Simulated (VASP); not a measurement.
# KZrO3 (Pm-3m) in VASP: a series of runs

KZrO3 is run at these levels: PBEsol; tasks: single point.

Everything below comes from runs of VASP 6.6.1. Logs are shortened: lines on timing, memory, paths and dates and some standing lists are left out, and cuts for length are marked.

### 1 The cell of the first run

It takes space group Pm-3m (No. 221, cubic). Conventional cell: a = 4.238 Å, b = 4.238 Å, c = 4.238 Å, α = 90.00°, β = 90.00°, γ = 90.00°. Within 3.9 Å of K (site symmetry m-3m) lie 12 O at 3.00 Å and 8 Zr at 3.67 Å. Within 2.8 Å of Zr (site symmetry m-3m) lie 6 O at 2.12 Å. Within 2.8 Å of O (site symmetry 4/mmm) lie 2 Zr at 2.12 Å.

### 2 Single point, PBEsol

INCAR reads:

```
SYSTEM = KZrO3
PREC = Accurate ; ENCUT = 600
EDIFF = 1E-6 ; ISMEAR = -1
SIGMA = 0.1 ; LREAL = .False.
LASPH = .True. ; NELM = 120
ALGO = Normal ; ISIF = 2
LWAVE = .False. ; LCHARG = .False.
GGA = PS ; NBANDS = 28
GGA_COMPAT = .False.
```

KPOINTS reads:

```
regular mesh
0
Gamma
  2 2 2
  0 0 0
```

POSCAR reads:

```
KZrO3
1.0
    4.2382900000      0.0000000000      0.0000000000
    0.0000000000      4.2382900000      0.0000000000
    0.0000000000      0.0000000000      4.2382900000
K Zr O
1 1 3
Direct
    0.0000000000      0.0000000000      0.0000000000
    0.5000000000      0.5000000000      0.5000000000
    0.5000000000      0.5000000000      0.0000000000
    0.0000000000      0.5000000000      0.5000000000
    0.5000000000      0.0000000000      0.5000000000
```

Potentials or basis: VASP PAW PBE potentials, release 64 (K_sv, Zr_sv, O).

Command:

```sh
$ cat potpaw_PBE.64/K_sv/POTCAR potpaw_PBE.64/Zr_sv/POTCAR potpaw_PBE.64/O/POTCAR > POTCAR
$ mpirun -np 1 vasp_std > vasp.out
```

OUTCAR:

```text
SYSTEM = KZrO3
   PREC = Accurate
   ENCUT = 600
   EDIFF = 1E-6
   ISMEAR = -1
   LREAL = .False.
   LASPH = .True.
   NELM = 120
   ISIF = 2
   GGA = PS

 ion  position               nearest neighbor table
   1  0.000  0.000  0.000-   2 3.67   2 3.67   2 3.67   2 3.67   2 3.67   2 3.67   2 3.67   2 3.67

   2  0.500  0.500  0.500-   3 2.12   4 2.12   5 2.12   3 2.12   5 2.12   4 2.12   1 3.67   1 3.67
                             1 3.67   1 3.67   1 3.67   1 3.67   1 3.67   1 3.67
   3  0.500  0.500  0.000-   2 2.12   2 2.12
   4  0.000  0.500  0.500-   2 2.12   2 2.12
   5  0.500  0.000  0.500-   2 2.12   2 2.12

  LATTYP: Found a simple cubic cell.
 ALAT       =     4.2382900000

  Lattice vectors:

 A1 = (   4.2382900000,   0.0000000000,   0.0000000000)
 A2 = (   0.0000000000,   4.2382900000,   0.0000000000)
 A3 = (   0.0000000000,   0.0000000000,   4.2382900000)

Analysis of symmetry for initial positions (statically):
=====================================================================
 Subroutine PRICEL returns:
 Original cell was already a primitive cell.

 Routine SETGRP: Setting up the symmetry group for a
 simple cubic supercell.

 Subroutine GETGRP returns: Found 48 space group operations
 (whereof 48 operations were pure point group operations)
 out of a pool of 48 trial point group operations.

The static configuration has the point symmetry O_h .

Analysis of symmetry for dynamics (positions and initial velocities):
=====================================================================
 Subroutine PRICEL returns:
 Original cell was already a primitive cell.

 Routine SETGRP: Setting up the symmetry group for a
 simple cubic supercell.

 Subroutine GETGRP returns: Found 48 space group operations
 (whereof 48 operations were pure point group operations)
 out of a pool of 48 trial point group operations.

The dynamic configuration has the point symmetry O_h .

 Subroutine INISYM returns: Found 48 space group operations
 (whereof 48 operations are pure point group operations),
 and found     1 'primitive' translations

----------------------------------------------------------------------------------------

                                     Primitive cell

  volume of cell :      76.1328

  direct lattice vectors                    reciprocal lattice vectors
     4.238290000  0.000000000  0.000000000     0.235944213  0.000000000  0.000000000
     0.000000000  4.238290000  0.000000000     0.000000000  0.235944213  0.000000000
     0.000000000  0.000000000  4.238290000     0.000000000  0.000000000  0.235944213

  length of vectors
     4.238290000  4.238290000  4.238290000     0.235944213  0.235944213  0.235944213

  position of ions in fractional coordinates (direct lattice)
     0.000000000  0.000000000  0.000000000
     0.500000000  0.500000000  0.500000000
     0.500000000  0.500000000  0.000000000
     0.000000000  0.500000000  0.500000000
     0.500000000  0.000000000  0.500000000

  ion indices of the primitive-cell ions
   primitive index   ion index
                 1           1
                 2           2
                 3           3
                 4           4
                 5           5

----------------------------------------------------------------------------------------

 KPOINTS: regular mesh

Automatic generation of k-mesh.
 Grid dimensions read from file:
 generate k-points for:    2    2    2

 Generating k-lattice:

  Cartesian coordinates                     Fractional coordinates (reciprocal lattice)
     0.117972107  0.000000000  0.000000000     0.500000000  0.000000000  0.000000000
     0.000000000  0.117972107  0.000000000     0.000000000  0.500000000  0.000000000
     0.000000000  0.000000000  0.117972107     0.000000000  0.000000000  0.500000000

  Length of vectors
     0.117972107  0.117972107  0.117972107

  Shift w.r.t. Gamma in fractional coordinates (k-lattice)
     0.000000000  0.000000000  0.000000000

 Subroutine IBZKPT returns following result:
 ===========================================

 Found      4 irreducible k-points:

 Following reciprocal coordinates:
            Coordinates               Weight
  0.000000  0.000000  0.000000      1.000000
  0.500000  0.000000  0.000000      3.000000
  0.500000  0.500000  0.000000      3.000000
  0.500000  0.500000  0.500000      1.000000
   k-points           NKPTS =      4   k-points in BZ     NKDIM =      4   number of bands    NBANDS=     28
   number of dos      NEDOS =    301   number of ions     NIONS =      5
   total plane-waves  NPLWV =  46656
   dimension x,y,z NGX =    36 NGY =   36 NGZ =   36
   dimension x,y,z NGXF=    72 NGYF=   72 NGZF=   72
   ions per type =               1   1   3
   NGX,Y,Z   is equivalent  to a cutoff of  14.12, 14.12, 14.12 a.u.
   NGXF,Y,Z  is equivalent  to a cutoff of  28.24, 28.24, 28.24 a.u.
 SYSTEM =  KZrO3
   PREC   = accura    normal or accurate (medium, high low for compatibility)
   ISTART =      0    job   : 0-new  1-cont  2-samecut
   ICHARG =      2    charge: 1-file 2-atom 10-const
   ISPIN  =      1    spin polarized calculation?
   LNONCOLLINEAR =      F non collinear calculations
   LSORBIT =      F    spin-orbit coupling
   LASPH  =      T    aspherical Exc in radial PAW
   ENCUT  =  600.0 eV  44.10 Ry    6.64 a.u.   8.46  8.46  8.46*2*pi/ulx,y,z
   NELM   =    120;   NELMIN=  2; NELMDL= -5     # of ELM steps
   EDIFF  = 0.1E-05   stopping-criterion for ELM
   LREAL  =      F    real-space projection
   EDIFFG = 0.1E-04   stopping-criterion for IOM
   NSW    =      0    number of steps for IOM
   IBRION =     -1    ionic relax: 0-MD 1-quasi-New 2-CG
   NFREE  =      0    steps in history (QN), initial steepest desc. (CG)
   ISIF   =      2    stress and relaxation
   ISYM   =      2    0-nonsym 1-usesym 2-fastsym
   POTIM  = 0.5000    time-step for ionic-motion
   TEBEG  =    0.0;   TEEND  =   0.0 temperature during run
   PSTRESS=    0.0 pullay stress
   NELECT =      39.0000    total number of electrons
   NUPDOWN=      -1.0000    fix difference up-down
   EMIN   =  10.00;   EMAX   =-10.00  energy-range for DOS
   EFERMI =   0.00;   METHOD = LEGACY
   ISMEAR =    -1;   SIGMA  =   0.10  broadening in eV -4-tet -1-fermi 0-gaus
   EFERMI_NEDOS =   21; number of points for ismear=-14 and -15
   IALGO  =     38    algorithm
   IMIX   =      4    mixing-type and parameters
     AMIX     =   0.40;   BMIX     =  1.00
     AMIX_MAG =   1.60;   BMIX_MAG =  1.00
  volume/ion in A,a.u.               =      15.23       102.75
  Fermi-wavevector in a.u.,A,eV,Ry     =   1.309903  2.475357 23.345489  1.715845
  Thomas-Fermi vector in A             =   2.440470
   LORBIT       =      0    0 simple, 1 ext, 2 COOP (PROOUT), +10 PAW based schemes
   GGA     = PS    functional components
   LHFCALC =     F    Hartree Fock is set to
   AEXX    =    0.0000 exact exchange contribution
   IVDW    =     0    specifies the selected vdW correction
   LEPSILON=     F    determine dielectric tensor
   LRPA    =     F    only Hartree local field effects (RPA)
 non-spin polarized calculation
  energy-cutoff  :      600.00
  volume of cell :       76.13
 maximum number of plane-waves:      2560
 NGX is ok and might be reduce to    36
   NGX = 17   NGY = 17   NGZ = 17

 number of electron      39.0000021 magnetization

 Free energy of the ion-electron system (eV)
  ---------------------------------------------------
  ext. energy  EPLUGINS =         0.00000000
  ---------------------------------------------------
  free energy    TOTEN  =       -37.83481128 eV

  energy without entropy =      -37.72123082  energy(sigma->0) =      -37.77802105

 E-fermi :   1.6705     XC(G=0): -10.1234

 val. band max:        1.3117289779   @ k =   0.0000   0.0000   0.0000
 cond. band min:       1.7170921592   @ k =   0.5000   0.5000   0.0000
 fundamental gap:      0.4053631813
 Fermi energy:         1.6705207824

 k-point     1 :       0.0000    0.0000    0.0000
  band No.  band energies     occupation
      1     -45.6527      2.00000
      2     -25.6196      2.00000
      3     -23.7723      2.00000
      4     -23.7723      2.00000
      5     -23.7723      2.00000
      6     -14.6152      2.00000
      7     -14.2741      2.00000
      8     -14.2741      2.00000
      9      -9.1973      2.00000
     10      -9.1973      2.00000
     11      -9.1973      2.00000
     12       0.0441      2.00000
     13       0.0441      2.00000
     14       0.0441      2.00000
     15       0.9154      1.99895
     16       0.9154      1.99895
     17       0.9154      1.99895
     18       1.3117      1.94618
     19       1.3117      1.94618
     20       1.3117      1.94618
     21       5.1735      0.00000
     22       5.1735      0.00000
     23       5.1735      0.00000
     24       7.3204      0.00000
     25       8.5072      0.00000
     26       8.5072      0.00000
     27       9.6641      0.00000
     28       9.6641      0.00000

 k-point     2 :       0.5000    0.0000    0.0000
  band No.  band energies     occupation
      1     -45.6501      2.00000
      2     -25.6155      2.00000
      3     -23.9671      2.00000
      4     -23.7673      2.00000
      5     -23.7673      2.00000
      6     -14.5631      2.00000
      7     -14.2605      2.00000
      8     -13.4564      2.00000
      9      -9.1790      2.00000
     10      -9.1790      2.00000
     11      -9.1366      2.00000
     12      -1.9725      2.00000
     13      -0.0336      2.00000
     14      -0.0336      2.00000
     15       0.0220      2.00000
     16       0.1703      2.00000
     17       0.1703      2.00000
     18       0.5869      1.99996
     19       1.1814      1.98508
     20       1.1814      1.98508
     21       5.3285      0.00000
     22       7.1237      0.00000
     23       7.1237      0.00000
     24       8.6264      0.00000
     25       9.6583      0.00000
     26       9.7410      0.00000
     27      10.7169      0.00000
     28      11.8288      0.00000

 k-point     3 :       0.5000    0.5000    0.0000
  band No.  band energies     occupation
      1     -45.6475      2.00000
      2     -25.6032      2.00000
      3     -23.9688      2.00000
      4     -23.9688      2.00000
      5     -23.7625      2.00000
      6     -14.3752      2.00000
      7     -13.4843      2.00000
      8     -13.4843      2.00000
      9      -9.2130      2.00000
     10      -9.2130      2.00000
     11      -9.1499      2.00000
     12      -2.0526      2.00000
     13      -1.8869      2.00000
     14      -1.6675      2.00000
     15      -0.1986      2.00000
     16      -0.1986      2.00000
     17       0.5587      1.99997
     18       0.5587      1.99997
     19       0.7730      1.99975
     20       1.7171      0.77126
     21       7.1502      0.00000
     22       7.1502      0.00000
     23       8.2465      0.00000
     24       9.3136      0.00000
     25      11.2951      0.00000
     26      11.3766      0.00000
     27      12.1190      0.00000
     28      12.1190      0.00000

 k-point     4 :       0.5000    0.5000    0.5000
  band No.  band energies     occupation
      1     -45.6448      2.00000
      2     -25.5964      2.00000
      3     -23.9627      2.00000
      4     -23.9627      2.00000
      5     -23.9627      2.00000
      6     -13.4408      2.00000
      7     -13.4408      2.00000
      8     -13.4408      2.00000
      9      -9.3274      2.00000
     10      -9.3274      2.00000
     11      -9.3274      2.00000
     12      -2.0405      2.00000
     13      -2.0405      2.00000
     14      -1.7366      2.00000
     15      -1.2619      2.00000
     16      -1.2619      2.00000
     17      -1.2619      2.00000
     18       1.7443      0.64713
     19       1.7443      0.64713
     20       1.7443      0.64713
     21       8.3255      0.00000
     22       8.3255      0.00000
     23       8.3255      0.00000
     24      10.2270      0.00000
     25      10.2270      0.00000
     26      10.2270      0.00000
     27      11.3593      0.00000
     28      13.1339      0.00000

------------------------ aborting loop because EDIFF is reached ----------------------------------------

  FORCE on cell =-STRESS in cart. coord.  units (eV):
  Direction    XX          YY          ZZ          XY          YZ          ZX
  --------------------------------------------------------------------------------------
  -------------------------------------------------------------------------------------
  Total       -2.5975875     -2.5975875     -2.5975875      0.0000000     -0.0000000     -0.0000000
  in kB      -54.6649249    -54.6649249    -54.6649249      0.0000000     -0.0000000     -0.0000000
  external PRESSURE =     -54.6649249 kB  Pullay stress =       0.0000000 kB

 VOLUME and BASIS-vectors are now :
 -----------------------------------------------------------------------------
  energy-cutoff  :      600.00
  volume of cell :       76.13
      direct lattice vectors                 reciprocal lattice vectors
     4.238290000  0.000000000  0.000000000     0.235944213  0.000000000  0.000000000
     0.000000000  4.238290000  0.000000000     0.000000000  0.235944213  0.000000000
     0.000000000  0.000000000  4.238290000     0.000000000  0.000000000  0.235944213

 POSITION                                       TOTAL-FORCE (eV/Angst)
 -----------------------------------------------------------------------------------
      0.00000      0.00000      0.00000         0.000000      0.000000      0.000000
      2.11915      2.11915      2.11915         0.000000      0.000000      0.000000
      2.11915      2.11915      0.00000         0.000000      0.000000      0.000000
      0.00000      2.11915      2.11915         0.000000      0.000000      0.000000
      2.11915      0.00000      2.11915         0.000000      0.000000      0.000000
 -----------------------------------------------------------------------------------
    total drift:                                0.000000      0.000000      0.000000

  FREE ENERGIE OF THE ION-ELECTRON SYSTEM (eV)
  ---------------------------------------------------
  free  energy   TOTEN  =       -37.8348112846 eV

  energy  without entropy=      -37.7212308203  energy(sigma->0) =      -37.77802105
```

Wall time 12 s (1 thread of Intel Xeon Platinum 8259CL at 2.50GHz (Skylake/Cascade Lake), shared host); peak memory 0.21 GiB.

Results:

```yaml
Free_energy: -37.8348 eV
Pressure: -5.5 GPa
Band_gap_on_the_k_mesh: zero (an odd number of electrons leaves a band half filled)
```

Caveat: the k points lie up to 0.74 Å⁻¹ apart, far too coarse for converged energies, pressures or gaps; the PAW data sets were made with another functional, which shifts forces and pressure a little; an odd number of electrons without spin polarisation forces a metal; a magnetic or distorted state may lie lower.

### 3 Single point, PBEsol

INCAR reads:

```
PREC = Accurate ; ENCUT = 600
EDIFF = 1E-6 ; ISMEAR = -1
SIGMA = 0.1 ; LREAL = False
LASPH = True ; NELM = 120
ALGO = Normal ; ISIF = 2
LWAVE = False ; LCHARG = False
GGA = PS ; NBANDS = 28
GGA_COMPAT = False
```

KPOINTS reads:

```
regular mesh
0
Gamma
  3 3 3
```

POSCAR is that of step 2.

Potentials or basis: VASP PAW PBE potentials, release 64 (K_sv, Zr_sv, O).

Command:

```sh
$ cat potpaw_PBE.64/K_sv/POTCAR potpaw_PBE.64/Zr_sv/POTCAR potpaw_PBE.64/O/POTCAR > POTCAR
$ mpirun -np 1 vasp_std > vasp.out
```

It took 14 s on 1 thread of Intel Xeon Platinum 8259CL at 2.50GHz (Skylake/Cascade Lake), shared host; peak memory 0.2 GiB.

It converged, with:

```yaml
Free_energy: -38.1011 eV
Pressure: -5.7 GPa
Band_gap_on_the_k_mesh: zero (an odd number of electrons leaves a band half filled)
```

Levels at points of the mesh, in eV from the Fermi level:
| k point | band 17 | band 18 | band 19 | band 20 | band 21 | band 22 | band 23 | band 24 |
| --- | --- | --- | --- | --- | --- | --- | --- | --- |
| (0.00, 0.00, 0.00) | -0.58 | -0.19 | -0.19 | -0.19 | 3.80 | 3.80 | 3.80 | 5.83 |

Caveat: the k points lie up to 0.49 Å⁻¹ apart, so energies, pressures and gaps hold an error of the mesh; the PAW data sets were made with another functional, which shifts forces and pressure a little; an odd number of electrons without spin polarisation forces a metal; a magnetic or distorted state may lie lower.

### 4 Single point, PBEsol

INCAR reads:

```
PREC = Accurate
ENCUT = 600
EDIFF = 1E-6
ISMEAR = -1
SIGMA = 0.1
LREAL = F
LASPH = T
NELM = 120
ALGO = Normal
ISIF = 2
LWAVE = F
LCHARG = F
GGA = PS
NBANDS = 28
GGA_COMPAT = F
```

KPOINTS reads:

```
regular mesh
0
Gamma
  4 4 4
```

POSCAR is that of step 3.

Command:

```sh
$ cat potpaw_PBE.64/K_sv/POTCAR potpaw_PBE.64/Zr_sv/POTCAR potpaw_PBE.64/O/POTCAR > POTCAR
$ mpirun -np 1 vasp_std > vasp.out
```

Run time: 24 s. Hardware: 1 thread of Intel Xeon Platinum 8259CL at 2.50GHz (Skylake/Cascade Lake), shared host; peak memory 0.21 GiB.

Results (log left out):

```yaml
Free_energy: -38.1455 eV
Pressure: -5.9 GPa
Band_gap_on_the_k_mesh: zero (an odd number of electrons leaves a band half filled)
```

Levels at points of the mesh, in eV from the Fermi level:
```csv
k point,band 18,band 19,band 20,band 21,band 22,band 23
"(0.00, 0.00, 0.00)",-0.13,-0.13,-0.13,3.89,3.89,3.89
"(0.50, 0.00, 0.00)",-0.84,-0.26,-0.26,4.05,5.83,5.83
"(0.50, 0.50, 0.00)",-0.87,-0.66,0.28,5.85,5.85,6.96
"(0.50, 0.50, 0.50)",0.31,0.31,0.31,7.04,7.04,7.04
```

Caveat: the k points lie up to 0.37 Å⁻¹ apart, so energies, pressures and gaps hold an error of the mesh; the PAW data sets were made with another functional, which shifts forces and pressure a little; an odd number of electrons without spin polarisation forces a metal; a magnetic or distorted state may lie lower.

### 5 Single point, PBEsol

INCAR reads:

```
SYSTEM = KZrO3
PREC = Accurate ; ENCUT = 600
EDIFF = 1E-6 ; ISMEAR = -1
SIGMA = 0.1 ; LREAL = .False.
LASPH = .True. ; NELM = 120
ALGO = Normal ; ISIF = 2
LWAVE = .False. ; LCHARG = .True.
GGA = PS ; LELF = .True.
LVHAR = .True. ; NBANDS = 28
GGA_COMPAT = .False.
```

KPOINTS reads:

```
regular mesh
0
Gamma
  5 5 5
  0 0 0
```

POSCAR is that of step 4.

Command:

```sh
$ cat potpaw_PBE.64/K_sv/POTCAR potpaw_PBE.64/Zr_sv/POTCAR potpaw_PBE.64/O/POTCAR > POTCAR
$ mpirun -np 1 vasp_std > vasp.out
```

It took 26 s on 1 thread of Intel Xeon Platinum 8259CL at 2.50GHz (Skylake/Cascade Lake), shared host; peak memory 0.21 GiB.

Results (log left out):

```yaml
Free_energy: -38.1752 eV
Pressure: -6.1 GPa
Band_gap_on_the_k_mesh: zero (an odd number of electrons leaves a band half filled)
```

Levels at points of the mesh, in eV from the Fermi level:
| k point | band 18 | band 19 | band 20 | band 21 | band 22 | band 23 |
| --- | --- | --- | --- | --- | --- | --- |
| (0.00, 0.00, 0.00) | -0.14 | -0.14 | -0.14 | 3.89 | 3.89 | 3.89 |

Caveat: the PAW data sets were made with another functional, which shifts forces and pressure a little; an odd number of electrons without spin polarisation forces a metal; a magnetic or distorted state may lie lower.

### 6 Overview

| k mesh | gap on the mesh (eV) | pressure (GPa) |
| --- | --- | --- |
| 2 × 2 × 2 | none | -5.5 |
| 3 × 3 × 3 | none | -5.7 |
| 4 × 4 × 4 | none | -5.9 |
| 5 × 5 × 5 | none | -6.1 |

Alike in all rows: task single point; level PBEsol; potentials or basis VASP PAW PBE potentials, release 64 (K_sv, Zr_sv, O); no spin polarisation; cell as given; cutoff (eV) 600; smearing fermi-dirac 0.1 eV.

Caveats: some runs use coarse meshes; the PAW data sets were made with another functional, which shifts forces and pressure a little; an odd number of electrons without spin polarisation forces a metal; a magnetic or distorted state may lie lower.

Total energies depend on the potentials used, so only differences within one code and one set of settings carry meaning.
